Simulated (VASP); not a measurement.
# Si (I4/mmm) in VASP: a series of runs

Si is run at these levels: PBEsol; tasks: single point.

Program: VASP 6.6.1. These are calculated values, not measurements. Logs are shortened: lines on timing, memory, paths and dates and some standing lists are left out, and cuts for length are marked.

### 1 The cell of the first run

The structure is tetragonal, space group I4/mmm (No. 139). Conventional cell: a = 6.451 Å, b = 6.451 Å, c = 3.960 Å, α = 90.00°, β = 90.00°, γ = 90.00°. Within 3.0 Å of Si (site symmetry m2m) lie 4 Si at 2.31 to 2.37 Å.

### 2 Single point, PBEsol (strain -0.030 along x and y, +0.030 along z)

Contents of INCAR:

```
SYSTEM = Si
PREC = Accurate
ENCUT = 520
EDIFF = 1E-6
ISMEAR = 0
SIGMA = 0.03
LREAL = .FALSE.
LASPH = .TRUE.
NELM = 60
ALGO = Normal
ISIF = 2
LWAVE = .FALSE.
LCHARG = .FALSE.
GGA = PS
NBANDS = 16
```

Contents of KPOINTS:

```
regular mesh
0
G
  10 10 10
  0 0 0
```

Contents of POSCAR:

```
Si
1.0
   -3.2256809613      3.2256809613      1.9800572298
    3.2256809613     -3.2256809613      1.9800572298
    3.2256809613      3.2256809613     -1.9800572298
Si
4
Direct
    0.1788010600      0.1788010600      0.3576021200
    0.8211989400      0.8211989400      0.6423978800
    0.1788010600      0.8211989400      0.0000000000
    0.8211989400      0.1788010600      0.0000000000
```

Potentials or basis: VASP PAW PBE potentials, release 64 (Si).

On the command line:

```sh
$ cat potpaw_PBE.64/Si/POTCAR > POTCAR
$ mpirun -np 1 vasp_std > vasp.out
```

OUTCAR:

```text
SYSTEM = Si
   PREC = Accurate
   ENCUT = 520
   EDIFF = 1E-6
   ISMEAR = 0
   LREAL = .FALSE.
   LASPH = .TRUE.
   NELM = 60
   ISIF = 2
   GGA = PS

 ion  position               nearest neighbor table
   1  0.179  0.179  0.358-   3 2.31   4 2.31   2 2.37   2 2.37
   2  0.821  0.821  0.642-   3 2.31   4 2.31   1 2.37   1 2.37
   3  0.179  0.821  0.000-   1 2.31   2 2.31   4 2.37   4 2.37
   4  0.821  0.179  0.000-   1 2.31   2 2.31   3 2.37   3 2.37

  LATTYP: Found a body centered tetragonal cell.
 ALAT       =     6.4513619226
 C/A-ratio  =     0.6138416209

  Lattice vectors:

 A1 = (  -3.2256809613,   3.2256809613,   1.9800572298)
 A2 = (   3.2256809613,  -3.2256809613,   1.9800572298)
 A3 = (   3.2256809613,   3.2256809613,  -1.9800572298)

Analysis of symmetry for initial positions (statically):
=====================================================================
 Subroutine PRICEL returns:
 Original cell was already a primitive cell.

 Routine SETGRP: Setting up the symmetry group for a
 body centered tetragonal supercell.

 Subroutine GETGRP returns: Found 16 space group operations
 (whereof 16 operations were pure point group operations)
 out of a pool of 16 trial point group operations.

The static configuration has the point symmetry D_4h.

Analysis of symmetry for dynamics (positions and initial velocities):
=====================================================================
 Subroutine PRICEL returns:
 Original cell was already a primitive cell.

 Routine SETGRP: Setting up the symmetry group for a
 body centered tetragonal supercell.

 Subroutine GETGRP returns: Found 16 space group operations
 (whereof 16 operations were pure point group operations)
 out of a pool of 16 trial point group operations.

The dynamic configuration has the point symmetry D_4h.

 Subroutine INISYM returns: Found 16 space group operations
 (whereof 16 operations are pure point group operations),
 and found     1 'primitive' translations

----------------------------------------------------------------------------------------

                                     Primitive cell

  volume of cell :      82.4101

  direct lattice vectors                    reciprocal lattice vectors
    -3.225680961  3.225680961  1.980057230     0.000000000  0.155006030  0.252517954
     3.225680961 -3.225680961  1.980057230     0.155006030  0.000000000  0.252517954
     3.225680961  3.225680961 -1.980057230     0.155006030  0.155006030  0.000000000

  length of vectors
     4.972993260  4.972993260  4.972993260     0.296297463  0.296297463  0.219211630

  position of ions in fractional coordinates (direct lattice)
     0.178801060  0.178801060  0.357602120
     0.821198940  0.821198940  0.642397880
     0.178801060  0.821198940  0.000000000
     0.821198940  0.178801060  0.000000000

  ion indices of the primitive-cell ions
   primitive index   ion index
                 1           1
                 2           2
                 3           3
                 4           4

----------------------------------------------------------------------------------------

 KPOINTS: regular mesh

Automatic generation of k-mesh.
 Grid dimensions read from file:
 generate k-points for:   10   10   10

 Generating k-lattice:

  Cartesian coordinates                     Fractional coordinates (reciprocal lattice)
     0.000000000  0.015500603  0.025251795     0.100000000  0.000000000  0.000000000
     0.015500603  0.000000000  0.025251795     0.000000000  0.100000000  0.000000000
     0.015500603  0.015500603  0.000000000     0.000000000  0.000000000  0.100000000

  Length of vectors
     0.029629746  0.029629746  0.021921163

  Shift w.r.t. Gamma in fractional coordinates (k-lattice)
     0.000000000  0.000000000  0.000000000

 Subroutine IBZKPT returns following result:
 ===========================================

 Found    102 irreducible k-points:

 Following reciprocal coordinates:
            Coordinates               Weight
  0.000000  0.000000  0.000000      1.000000
  0.100000 -0.000000  0.000000      8.000000
  0.200000 -0.000000  0.000000      8.000000
  0.300000 -0.000000  0.000000      8.000000
  0.400000 -0.000000  0.000000      8.000000
  0.500000 -0.000000  0.000000      4.000000
[... 16 lines left out ...]
  0.300000  0.300000  0.000000      8.000000
  0.400000  0.300000  0.000000     16.000000
 [... further k-points ...]
   k-points           NKPTS =    102   k-points in BZ     NKDIM =    102   number of bands    NBANDS=     16
   number of dos      NEDOS =    301   number of ions     NIONS =      4
   total plane-waves  NPLWV =  64000
   dimension x,y,z NGX =    40 NGY =   40 NGZ =   40
   dimension x,y,z NGXF=    80 NGYF=   80 NGZF=   80
   ions per type =               4
   NGX,Y,Z   is equivalent  to a cutoff of  13.37, 13.37, 13.37 a.u.
   NGXF,Y,Z  is equivalent  to a cutoff of  26.74, 26.74, 26.74 a.u.
 SYSTEM =  Si
   PREC   = accura    normal or accurate (medium, high low for compatibility)
   ISTART =      0    job   : 0-new  1-cont  2-samecut
   ICHARG =      2    charge: 1-file 2-atom 10-const
   ISPIN  =      1    spin polarized calculation?
   LNONCOLLINEAR =      F non collinear calculations
   LSORBIT =      F    spin-orbit coupling
   LASPH  =      T    aspherical Exc in radial PAW
   ENCUT  =  520.0 eV  38.22 Ry    6.18 a.u.   9.25  9.25  9.25*2*pi/ulx,y,z
   NELM   =     60;   NELMIN=  2; NELMDL= -5     # of ELM steps
   EDIFF  = 0.1E-05   stopping-criterion for ELM
   LREAL  =      F    real-space projection
   EDIFFG = 0.1E-04   stopping-criterion for IOM
   NSW    =      0    number of steps for IOM
   IBRION =     -1    ionic relax: 0-MD 1-quasi-New 2-CG
   NFREE  =      0    steps in history (QN), initial steepest desc. (CG)
   ISIF   =      2    stress and relaxation
   ISYM   =      2    0-nonsym 1-usesym 2-fastsym
   POTIM  = 0.5000    time-step for ionic-motion
   TEBEG  =    0.0;   TEEND  =   0.0 temperature during run
   PSTRESS=    0.0 pullay stress
   NELECT =      16.0000    total number of electrons
   NUPDOWN=      -1.0000    fix difference up-down
   EMIN   =  10.00;   EMAX   =-10.00  energy-range for DOS
   EFERMI =   0.00;   METHOD = LEGACY
   ISMEAR =     0;   SIGMA  =   0.03  broadening in eV -4-tet -1-fermi 0-gaus
   EFERMI_NEDOS =   21; number of points for ismear=-14 and -15
   IALGO  =     38    algorithm
   IMIX   =      4    mixing-type and parameters
     AMIX     =   0.40;   BMIX     =  1.00
     AMIX_MAG =   1.60;   BMIX_MAG =  1.00
  volume/ion in A,a.u.               =      20.60       139.03
  Fermi-wavevector in a.u.,A,eV,Ry     =   0.947956  1.791376 12.226464  0.898620
  Thomas-Fermi vector in A             =   2.076098
   LORBIT       =      0    0 simple, 1 ext, 2 COOP (PROOUT), +10 PAW based schemes
   GGA     = PS    functional components
   LHFCALC =     F    Hartree Fock is set to
   AEXX    =    0.0000 exact exchange contribution
   IVDW    =     0    specifies the selected vdW correction
   LEPSILON=     F    determine dielectric tensor
   LRPA    =     F    only Hartree local field effects (RPA)
 non-spin polarized calculation
 Gauss-broadening in eV      SIGMA  =   0.03
  energy-cutoff  :      520.00
  volume of cell :       82.41
 maximum number of plane-waves:      2248
 NGX is ok and might be reduce to    40
   NGX = 19   NGY = 19   NGZ = 19

 number of electron      16.0000000 magnetization

 Free energy of the ion-electron system (eV)
  ---------------------------------------------------
  ext. energy  EPLUGINS =         0.00000000
  ---------------------------------------------------
  free energy    TOTEN  =       -22.41323030 eV

  energy without entropy =      -22.41315651  energy(sigma->0) =      -22.41319341

 E-fermi :   5.6264     XC(G=0):  -9.3630

 val. band max:        5.5776272824   @ k =  -0.4000   0.5000   0.4000
 cond. band min:       5.6411356650   @ k =  -0.4000   0.4000   0.4000
 fundamental gap:      0.0635083826
 Fermi energy:         5.6263842519

 k-point     1 :       0.0000    0.0000    0.0000
  band No.  band energies     occupation
      1      -6.5967      2.00000
      2      -1.7277      2.00000
      3       0.0657      2.00000
      4       0.0657      2.00000
      5       1.7534      2.00000
      6       3.9450      2.00000
[... 8 lines left out ...]
     15      10.5502      0.00000
     16      12.4842      0.00000

 k-point     2 :       0.1000   -0.0000    0.0000
  band No.  band energies     occupation
      1      -6.4910      2.00000
      2      -1.8041      2.00000
      3      -0.1194      2.00000
      4       0.2513      2.00000
      5       1.8572      2.00000
      6       3.3745      2.00000
[... 8 lines left out ...]
     15      10.2906      0.00000
     16      12.9585      0.00000

 k-point     3 :       0.2000   -0.0000    0.0000
  band No.  band energies     occupation
      1      -6.1803      2.00000
      2      -1.9203      2.00000
      3      -0.6178      2.00000
      4       0.5202      2.00000
      5       1.9961      2.00000
      6       2.4109      2.00000
[... 8 lines left out ...]
     15      11.0879      0.00000
     16      12.8809      0.00000

 k-point     4 :       0.3000   -0.0000    0.0000
  band No.  band energies     occupation
      1      -5.6909      2.00000
      2      -1.9522      2.00000
      3      -1.3834      2.00000
      4       0.3364      2.00000
      5       1.6278      2.00000
      6       2.1202      2.00000
[... 8 lines left out ...]
     15      11.7256      0.00000
     16      11.9741      0.00000
[... 324 lines left out ...]
 k-point    22 :      -0.2000    0.2000    0.0000
  band No.  band energies     occupation
      1      -6.3639      2.00000
      2      -2.7292      2.00000
      3       0.2186      2.00000
      4       0.2373      2.00000
      5       2.8736      2.00000
      6       3.6602      2.00000
[... 8 lines left out ...]
     15      11.0599      0.00000
     16      13.4225      0.00000

 k-point    23 :       0.3000    0.3000    0.0000
  band No.  band energies     occupation
      1      -4.6551      2.00000
      2      -2.9789      2.00000
      3      -2.2316      2.00000
      4       0.0042      2.00000
      5       1.1788      2.00000
      6       2.7057      2.00000
[... 8 lines left out ...]
     15      12.5430      0.00000
     16      12.7567      0.00000

 k-point    24 :       0.4000    0.3000    0.0000
  band No.  band energies     occupation
      1      -4.9570      2.00000
      2      -3.5287      2.00000
      3      -1.5888      2.00000
      4       0.5437      2.00000
      5       1.4159      2.00000
      6       2.6364      2.00000
[... 8 lines left out ...]
     15      11.7723      0.00000
     16      12.0220      0.00000

 [... further k-points ...]
[... 5 lines left out ...]
  --------------------------------------------------------------------------------------
  -------------------------------------------------------------------------------------
  Total        3.2871503      3.2871503     -2.3559927      0.0000000     -0.0000000      0.0000000
  in kB       63.9071703     63.9071703    -45.8040587      0.0000000     -0.0000000      0.0000000
  external PRESSURE =      27.3367606 kB  Pullay stress =       0.0000000 kB

 VOLUME and BASIS-vectors are now :
 -----------------------------------------------------------------------------
  energy-cutoff  :      520.00
  volume of cell :       82.41
      direct lattice vectors                 reciprocal lattice vectors
    -3.225680961  3.225680961  1.980057230     0.000000000  0.155006030  0.252517954
     3.225680961 -3.225680961  1.980057230     0.155006030  0.000000000  0.252517954
     3.225680961  3.225680961 -1.980057230     0.155006030  0.155006030  0.000000000

 POSITION                                       TOTAL-FORCE (eV/Angst)
 -----------------------------------------------------------------------------------
      1.15351      1.15351     -0.00000         0.601656      0.601656     -0.000000
      2.07217      2.07217      1.98006        -0.601656     -0.601656      0.000000
      2.07217     -2.07217      1.98006        -0.601656      0.601656      0.000000
     -2.07217      2.07217      1.98006         0.601656     -0.601656      0.000000
 -----------------------------------------------------------------------------------
    total drift:                               -0.000000     -0.000000      0.000000

  FREE ENERGIE OF THE ION-ELECTRON SYSTEM (eV)
  ---------------------------------------------------
  free  energy   TOTEN  =       -22.4132302983 eV

  energy  without entropy=      -22.4131565137  energy(sigma->0) =      -22.41319341
```

Wall time 50 s (1 thread of Intel Xeon 6975P-C (Granite Rapids), shared host); peak memory 0.28 GiB.

Results:

| Item | Value |
| --- | --- |
| Free energy | -22.4132 eV |
| Pressure | 2.7 GPa |
| Largest force | 0.851 eV/Å |
| Band gap on the k mesh | zero (band 8 reaches 5.82 eV, above the bottom of band 9 at 5.64 eV) |

Forces on the atoms (eV/Å):
```
Si   0.602  0.602  0.000
Si  -0.602 -0.602  0.000
Si  -0.602  0.602  0.000
Si   0.602 -0.602  0.000
```

Levels at points of the mesh, in eV from the Fermi level:
| k point | band 4 | band 5 | band 6 | band 7 | band 8 | band 9 | band 10 | band 11 | band 12 | band 13 |
| --- | --- | --- | --- | --- | --- | --- | --- | --- | --- | --- |
| (0.00, 0.00, 0.00) | -5.56 | -3.87 | -1.68 | -1.68 | -0.63 | 0.92 | 1.57 | 1.57 | 2.52 | 2.52 |
| (0.50, 0.00, 0.00) | -5.93 | -4.41 | -3.56 | -2.46 | -1.15 | 0.88 | 2.73 | 3.17 | 3.59 | 4.64 |
| (0.50, 0.50, 0.00) | -4.92 | -2.77 | -2.34 | -1.87 | -1.59 | 1.18 | 1.52 | 2.07 | 4.20 | 4.37 |
| (0.50, 0.50, 0.50) | -5.14 | -3.39 | -0.24 | -0.19 | 0.20 | 0.20 | 3.21 | 4.24 | 4.26 | 4.26 |

Caveat: the cell differs from its parent crystal (strain -0.030 along x and y, +0.030 along z); the PAW data sets were made with another functional, which shifts forces and pressure a little.

[end of part 1 of 2]
